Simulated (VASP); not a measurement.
# Si (I4_1/amd) in VASP: notebook

Runs on Si. Level: PBE. Tasks: single point.

Program: VASP 6.6.1. These are calculated values, not measurements. Logs are shortened: lines on timing, memory, paths and dates and some standing lists are left out, and cuts for length are marked.

**1. The cell of the first run**

The structure is tetragonal, space group I4_1/amd (No. 141). Conventional cell: a = 4.885 Å, b = 4.885 Å, c = 2.738 Å, α = 90.00°, β = 90.00°, γ = 90.00°. Within 3.3 Å of Si (site symmetry -4m2) lie 10 Si at 2.54 to 3.19 Å.

**2. Single point, PBE (strain +0.030 along x and y, +0.030 along z)**

Contents of INCAR:

```
PREC = Accurate
ENCUT = 520
EDIFF = 1E-6
ISMEAR = 0
SIGMA = 0.15
LREAL = F
LASPH = T
NELM = 60
ALGO = Normal
ISIF = 2
LWAVE = F
LCHARG = T
GGA = PE
LELF = T
LVHAR = T
NBANDS = 11
```

Contents of KPOINTS:

```
regular mesh
0
Gamma
  20 20 20
```

Contents of POSCAR:

```
Si
1.0
   -2.4425134736      2.4425134736      1.3691433516
    2.4425134736     -2.4425134736      1.3691433516
    2.4425134736      2.4425134736     -1.3691433516
Si
2
Direct
    0.2500000000      0.7500000000      0.5000000000
    0.5000000000      0.5000000000      0.0000000000
```

Potentials or basis: VASP PAW PBE potentials, release 64 (Si).

The run is started by

```console
cat potpaw_PBE.64/Si/POTCAR > POTCAR
mpirun -np 1 vasp_std > vasp.out
```

OUTCAR:

```text
PREC = Accurate
   ENCUT = 520
   EDIFF = 1E-6
   ISMEAR = 0
   LREAL = F
   LASPH = T
   NELM = 60
   ISIF = 2
   GGA = PE

 ion  position               nearest neighbor table
   1  0.250  0.750  0.500-   2 2.54   2 2.54   2 2.54   2 2.54
   2  0.500  0.500  0.000-   1 2.54   1 2.54   1 2.54   1 2.54

  LATTYP: Found a body centered tetragonal cell.
 ALAT       =     4.8850269472
 C/A-ratio  =     0.5605468983

  Lattice vectors:

 A1 = (  -2.4425134736,   2.4425134736,   1.3691433516)
 A2 = (   2.4425134736,  -2.4425134736,   1.3691433516)
 A3 = (   2.4425134736,   2.4425134736,  -1.3691433516)

Analysis of symmetry for initial positions (statically):
=====================================================================
 Subroutine PRICEL returns:
 Original cell was already a primitive cell.

 Routine SETGRP: Setting up the symmetry group for a
 body centered tetragonal supercell.

 Subroutine GETGRP returns: Found 16 space group operations
 (whereof  8 operations were pure point group operations)
 out of a pool of 16 trial point group operations.

The static configuration has the point symmetry D_2d.
 The point group associated with its full space group is D_4h.

Analysis of symmetry for dynamics (positions and initial velocities):
=====================================================================
 Subroutine PRICEL returns:
 Original cell was already a primitive cell.

 Routine SETGRP: Setting up the symmetry group for a
 body centered tetragonal supercell.

 Subroutine GETGRP returns: Found 16 space group operations
 (whereof  8 operations were pure point group operations)
 out of a pool of 16 trial point group operations.

The dynamic configuration has the point symmetry D_2d.
 The point group associated with its full space group is D_4h.

 Subroutine INISYM returns: Found 16 space group operations
 (whereof  8 operations are pure point group operations),
 and found     1 'primitive' translations

----------------------------------------------------------------------------------------

                                     Primitive cell

  volume of cell :      32.6725

  direct lattice vectors                    reciprocal lattice vectors
    -2.442513474  2.442513474  1.369143352     0.000000000  0.204707161  0.365191855
     2.442513474 -2.442513474  1.369143352     0.204707161  0.000000000  0.365191855
     2.442513474  2.442513474 -1.369143352     0.204707161  0.204707161  0.000000000

  length of vectors
     3.715682663  3.715682663  3.715682663     0.418652735  0.418652735  0.289499644

  position of ions in fractional coordinates (direct lattice)
     0.250000000  0.750000000  0.500000000
     0.500000000  0.500000000  0.000000000

  ion indices of the primitive-cell ions
   primitive index   ion index
                 1           1
                 2           2

----------------------------------------------------------------------------------------

 KPOINTS: regular mesh

Automatic generation of k-mesh.
 Grid dimensions read from file:
 generate k-points for:   20   20   20

 Generating k-lattice:

  Cartesian coordinates                     Fractional coordinates (reciprocal lattice)
     0.000000000  0.010235358  0.018259593     0.050000000  0.000000000  0.000000000
     0.010235358  0.000000000  0.018259593     0.000000000  0.050000000  0.000000000
     0.010235358  0.010235358  0.000000000     0.000000000  0.000000000  0.050000000

  Length of vectors
     0.020932637  0.020932637  0.014474982

  Shift w.r.t. Gamma in fractional coordinates (k-lattice)
     0.000000000  0.000000000  0.000000000

 Subroutine IBZKPT returns following result:
 ===========================================

 Found    641 irreducible k-points:

 Following reciprocal coordinates:
            Coordinates               Weight
  0.000000  0.000000  0.000000      1.000000
  0.050000  0.000000  0.000000      8.000000
  0.100000  0.000000 -0.000000      8.000000
  0.150000  0.000000 -0.000000      8.000000
  0.200000  0.000000 -0.000000      8.000000
  0.250000  0.000000 -0.000000      8.000000
[... 16 lines left out ...]
 -0.400000  0.050000  0.000000     16.000000
 -0.350000  0.050000  0.000000     16.000000
 [... further k-points ...]
   k-points           NKPTS =    641   k-points in BZ     NKDIM =    641   number of bands    NBANDS=     11
   number of dos      NEDOS =    301   number of ions     NIONS =      2
   total plane-waves  NPLWV =  21952
   dimension x,y,z NGX =    28 NGY =   28 NGZ =   28
   dimension x,y,z NGXF=    56 NGYF=   56 NGZF=   56
   ions per type =               2
   NGX,Y,Z   is equivalent  to a cutoff of  12.53, 12.53, 12.53 a.u.
   NGXF,Y,Z  is equivalent  to a cutoff of  25.06, 25.06, 25.06 a.u.
 SYSTEM =  unknown system
   PREC   = accura    normal or accurate (medium, high low for compatibility)
   ISTART =      0    job   : 0-new  1-cont  2-samecut
   ICHARG =      2    charge: 1-file 2-atom 10-const
   ISPIN  =      1    spin polarized calculation?
   LNONCOLLINEAR =      F non collinear calculations
   LSORBIT =      F    spin-orbit coupling
   LASPH  =      T    aspherical Exc in radial PAW
   ENCUT  =  520.0 eV  38.22 Ry    6.18 a.u.   6.91  6.91  6.91*2*pi/ulx,y,z
   NELM   =     60;   NELMIN=  2; NELMDL= -5     # of ELM steps
   EDIFF  = 0.1E-05   stopping-criterion for ELM
   LREAL  =      F    real-space projection
   EDIFFG = 0.1E-04   stopping-criterion for IOM
   NSW    =      0    number of steps for IOM
   IBRION =     -1    ionic relax: 0-MD 1-quasi-New 2-CG
   NFREE  =      0    steps in history (QN), initial steepest desc. (CG)
   ISIF   =      2    stress and relaxation
   ISYM   =      2    0-nonsym 1-usesym 2-fastsym
   POTIM  = 0.5000    time-step for ionic-motion
   TEBEG  =    0.0;   TEEND  =   0.0 temperature during run
   PSTRESS=    0.0 pullay stress
   NELECT =       8.0000    total number of electrons
   NUPDOWN=      -1.0000    fix difference up-down
   EMIN   =  10.00;   EMAX   =-10.00  energy-range for DOS
   EFERMI =   0.00;   METHOD = LEGACY
   ISMEAR =     0;   SIGMA  =   0.15  broadening in eV -4-tet -1-fermi 0-gaus
   EFERMI_NEDOS =   21; number of points for ismear=-14 and -15
   IALGO  =     38    algorithm
   IMIX   =      4    mixing-type and parameters
     AMIX     =   0.40;   BMIX     =  1.00
     AMIX_MAG =   1.60;   BMIX_MAG =  1.00
  volume/ion in A,a.u.               =      16.34       110.24
  Fermi-wavevector in a.u.,A,eV,Ry     =   1.024182  1.935424 14.271819  1.048949
  Thomas-Fermi vector in A             =   2.157956
   LORBIT       =      0    0 simple, 1 ext, 2 COOP (PROOUT), +10 PAW based schemes
   GGA     = PE    functional components
   LHFCALC =     F    Hartree Fock is set to
   AEXX    =    0.0000 exact exchange contribution
   IVDW    =     0    specifies the selected vdW correction
   LEPSILON=     F    determine dielectric tensor
   LRPA    =     F    only Hartree local field effects (RPA)
 non-spin polarized calculation
 Gauss-broadening in eV      SIGMA  =   0.15
  energy-cutoff  :      520.00
  volume of cell :       32.67
 maximum number of plane-waves:       896
   NGX = 13   NGY = 13   NGZ = 13

 number of electron       8.0000000 magnetization

 Free energy of the ion-electron system (eV)
  ---------------------------------------------------
  ext. energy  EPLUGINS =         0.00000000
  ---------------------------------------------------
  free energy    TOTEN  =       -10.23319965 eV

  energy without entropy =      -10.22436913  energy(sigma->0) =      -10.22878439

 E-fermi :   8.2998     XC(G=0): -10.6287

 val. band max:        8.2989356648   @ k =  -0.1500  -0.2000   0.1000
 cond. band min:       8.3025986710   @ k =   0.5000   0.5000   0.0500
 fundamental gap:      0.0036630062
 Fermi energy:         8.2997585100

 k-point     1 :       0.0000    0.0000    0.0000
  band No.  band energies     occupation
      1      -4.8491      2.00000
      2       6.0302      2.00000
      3       6.0302      2.00000
      4       6.2256      2.00000
      5      10.2080      0.00000
      6      15.4489      0.00000
      7      16.6255      0.00000
      8      16.7069      0.00000
      9      16.7069      0.00000
     10      18.3364      0.00000
     11      18.4157      0.00000

 k-point     2 :       0.0500    0.0000    0.0000
  band No.  band energies     occupation
      1      -4.7864      2.00000
      2       5.6103      2.00000
      3       6.0029      2.00000
      4       6.7539      2.00000
      5      10.3496      0.00000
      6      14.9683      0.00000
      7      15.8179      0.00000
      8      16.5931      0.00000
      9      16.6150      0.00000
     10      18.1541      0.00000
     11      19.0386      0.00000

 k-point     3 :       0.1000    0.0000   -0.0000
  band No.  band energies     occupation
      1      -4.5981      2.00000
      2       5.2175      2.00000
      3       5.9388      2.00000
      4       7.4670      2.00000
      5      10.7531      0.00000
      6      13.8934      0.00000
      7      14.4573      0.00000
      8      16.0218      0.00000
      9      16.2438      0.00000
     10      17.6986      0.00000
     11      19.4164      0.00000

 k-point     4 :       0.1500    0.0000   -0.0000
  band No.  band energies     occupation
      1      -4.2850      2.00000
      2       4.9354      2.00000
      3       5.8762      2.00000
      4       8.2569      1.31413
      5      11.3646      0.00000
      6      12.4748      0.00000
      7      13.1252      0.00000
      8      15.2780      0.00000
      9      15.4840      0.00000
     10      17.0117      0.00000
     11      19.0114      0.00000

 k-point     5 :       0.2000    0.0000   -0.0000
  band No.  band energies     occupation
      1      -3.8480      2.00000
      2       4.7648      2.00000
      3       5.8501      2.00000
      4       8.9853      0.00000
      5      11.0242      0.00000
      6      11.9093      0.00000
      7      12.0825      0.00000
      8      14.5550      0.00000
      9      14.5819      0.00000
     10      16.3124      0.00000
     11      19.0708      0.00000
[... 211 lines left out ...]
 k-point    21 :       0.5000    0.0500   -0.0000
  band No.  band energies     occupation
      1       0.3279      2.00000
      2       2.4115      2.00000
      3       5.4554      2.00000
      4       6.5234      2.00000
      5       7.4056      2.00000
      6      10.0362      0.00000
      7      12.1650      0.00000
      8      13.9315      0.00000
      9      16.7908      0.00000
     10      19.2797      0.00000
     11      19.4997      0.00000

 k-point    22 :      -0.4500    0.0500    0.0000
  band No.  band energies     occupation
      1      -0.6541      2.00000
      2       3.5270      2.00000
      3       5.1505      2.00000
      4       6.3507      2.00000
      5       8.0171      1.99230
      6      10.5766      0.00000
      7      12.3121      0.00000
      8      13.7498      0.00000
      9      15.9929      0.00000
     10      18.2283      0.00000
     11      20.4737      0.00000

 k-point    23 :      -0.4000    0.0500    0.0000
  band No.  band energies     occupation
      1      -1.5805      2.00000
      2       4.1763      2.00000
      3       5.5250      2.00000
      4       6.1735      2.00000
      5       8.8093      0.00000
      6      11.2947      0.00000
      7      12.5755      0.00000
      8      13.1479      0.00000
      9      15.5751      0.00000
     10      16.8821      0.00000
     11      20.2744      0.00000

 k-point    24 :      -0.3500    0.0500    0.0000
  band No.  band energies     occupation
      1      -2.4030      2.00000
      2       4.1596      2.00000
      3       5.8539      2.00000
      4       6.9543      2.00000
      5       9.7154      0.00000
      6      12.0176      0.00000
      7      12.2834      0.00000
      8      12.9657      0.00000
      9      15.4449      0.00000
     10      15.8886      0.00000
     11      19.6690      0.00000

 [... further k-points ...]
[... 5 lines left out ...]
  --------------------------------------------------------------------------------------
  -------------------------------------------------------------------------------------
  Total       -1.1562636     -1.1562636     -1.1901785      0.0000000      0.0000000      0.0000000
  in kB      -56.7002019    -56.7002019    -58.3632980      0.0000000      0.0000000      0.0000000
  external PRESSURE =     -57.2545673 kB  Pullay stress =       0.0000000 kB

 VOLUME and BASIS-vectors are now :
 -----------------------------------------------------------------------------
  energy-cutoff  :      520.00
  volume of cell :       32.67
      direct lattice vectors                 reciprocal lattice vectors
    -2.442513474  2.442513474  1.369143352     0.000000000  0.204707161  0.365191855
     2.442513474 -2.442513474  1.369143352     0.204707161  0.000000000  0.365191855
     2.442513474  2.442513474 -1.369143352     0.204707161  0.204707161  0.000000000

 POSITION                                       TOTAL-FORCE (eV/Angst)
 -----------------------------------------------------------------------------------
      2.44251      0.00000      0.68457        -0.000000      0.000000     -0.000000
      0.00000      0.00000      1.36914         0.000000     -0.000000      0.000000
 -----------------------------------------------------------------------------------
    total drift:                                0.000000      0.000000      0.000000

  FREE ENERGIE OF THE ION-ELECTRON SYSTEM (eV)
  ---------------------------------------------------
  free  energy   TOTEN  =       -10.2331996499 eV

  energy  without entropy=      -10.2243691325  energy(sigma->0) =      -10.22878439
```

It took 93 s on 1 thread of Intel Xeon Platinum 8488C (Sapphire Rapids), shared host; peak memory 0.29 GiB.

What came out:

```yaml
Free_energy: -10.2332 eV
Pressure: -5.7 GPa
Band_gap_on_the_k_mesh: zero (band 4 reaches 10.57 eV, above the bottom of band 5 at 4.43 eV)
```

Caveat: the cell differs from its parent crystal (strain +0.030 along x and y, +0.030 along z).

**3. Single point, PBE (strain -0.015 along x and y, +0.015 along z)**

Contents of INCAR:

```
  PREC = Accurate
  ENCUT = 520
  EDIFF = 1E-7
  ISMEAR = 0
  SIGMA = 0.15
  LREAL = F
  LASPH = T
  NELM = 60
  ALGO = Normal
  ISIF = 2
  LWAVE = F
  LCHARG = F
  GGA = PE
  NBANDS = 11
```

KPOINTS is that of step 2.

Contents of POSCAR:

```
Si
1.0
   -2.3358017199      2.3358017199      1.3492043707
    2.3358017199     -2.3358017199      1.3492043707
    2.3358017199      2.3358017199     -1.3492043707
Si
2
Direct
    0.2500000000      0.7500000000      0.5000000000
    0.5000000000      0.5000000000      0.0000000000
```

Potentials or basis: VASP PAW PBE potentials, release 64 (Si).

The run is started by

```console
cat potpaw_PBE.64/Si/POTCAR > POTCAR
mpirun -np 1 vasp_std > vasp.out
```

Run time: 3.9 min. Hardware: 1 thread of AMD EPYC 7R13, shared host; peak memory 0.25 GiB.

It converged, with:

```yaml
Free_energy: -10.2344 eV
Pressure: 5.7 GPa
Band_gap_on_the_k_mesh: zero (band 4 reaches 12.44 eV, above the bottom of band 5 at 5.28 eV)
```

Stress tensor (GPa, compression positive):
```
7.68 0.00 0.00
0.00 7.68 0.00
0.00 0.00 1.83
```

Levels at points of the mesh, in eV from the Fermi level:
```tsv
k point	band 1	band 2	band 3	band 4	band 5	band 6	band 7	band 8
(0.00, 0.00, 0.00)	-14.07	-2.33	-2.33	-1.26	1.57	7.29	8.65	9.37
(0.50, 0.00, 0.00)	-8.07	-7.12	-2.06	-2.05	-1.48	0.93	4.73	5.60
(0.50, 0.50, 0.00)	-10.80	-10.80	0.56	0.56	3.12	3.12	7.62	7.62
(0.50, 0.50, 0.50)	-8.15	-8.15	-6.95	-6.95	4.86	4.86	13.80	13.80
```

Caveat: the cell differs from its parent crystal (strain -0.015 along x and y, +0.015 along z).

[end of part 1 of 2]
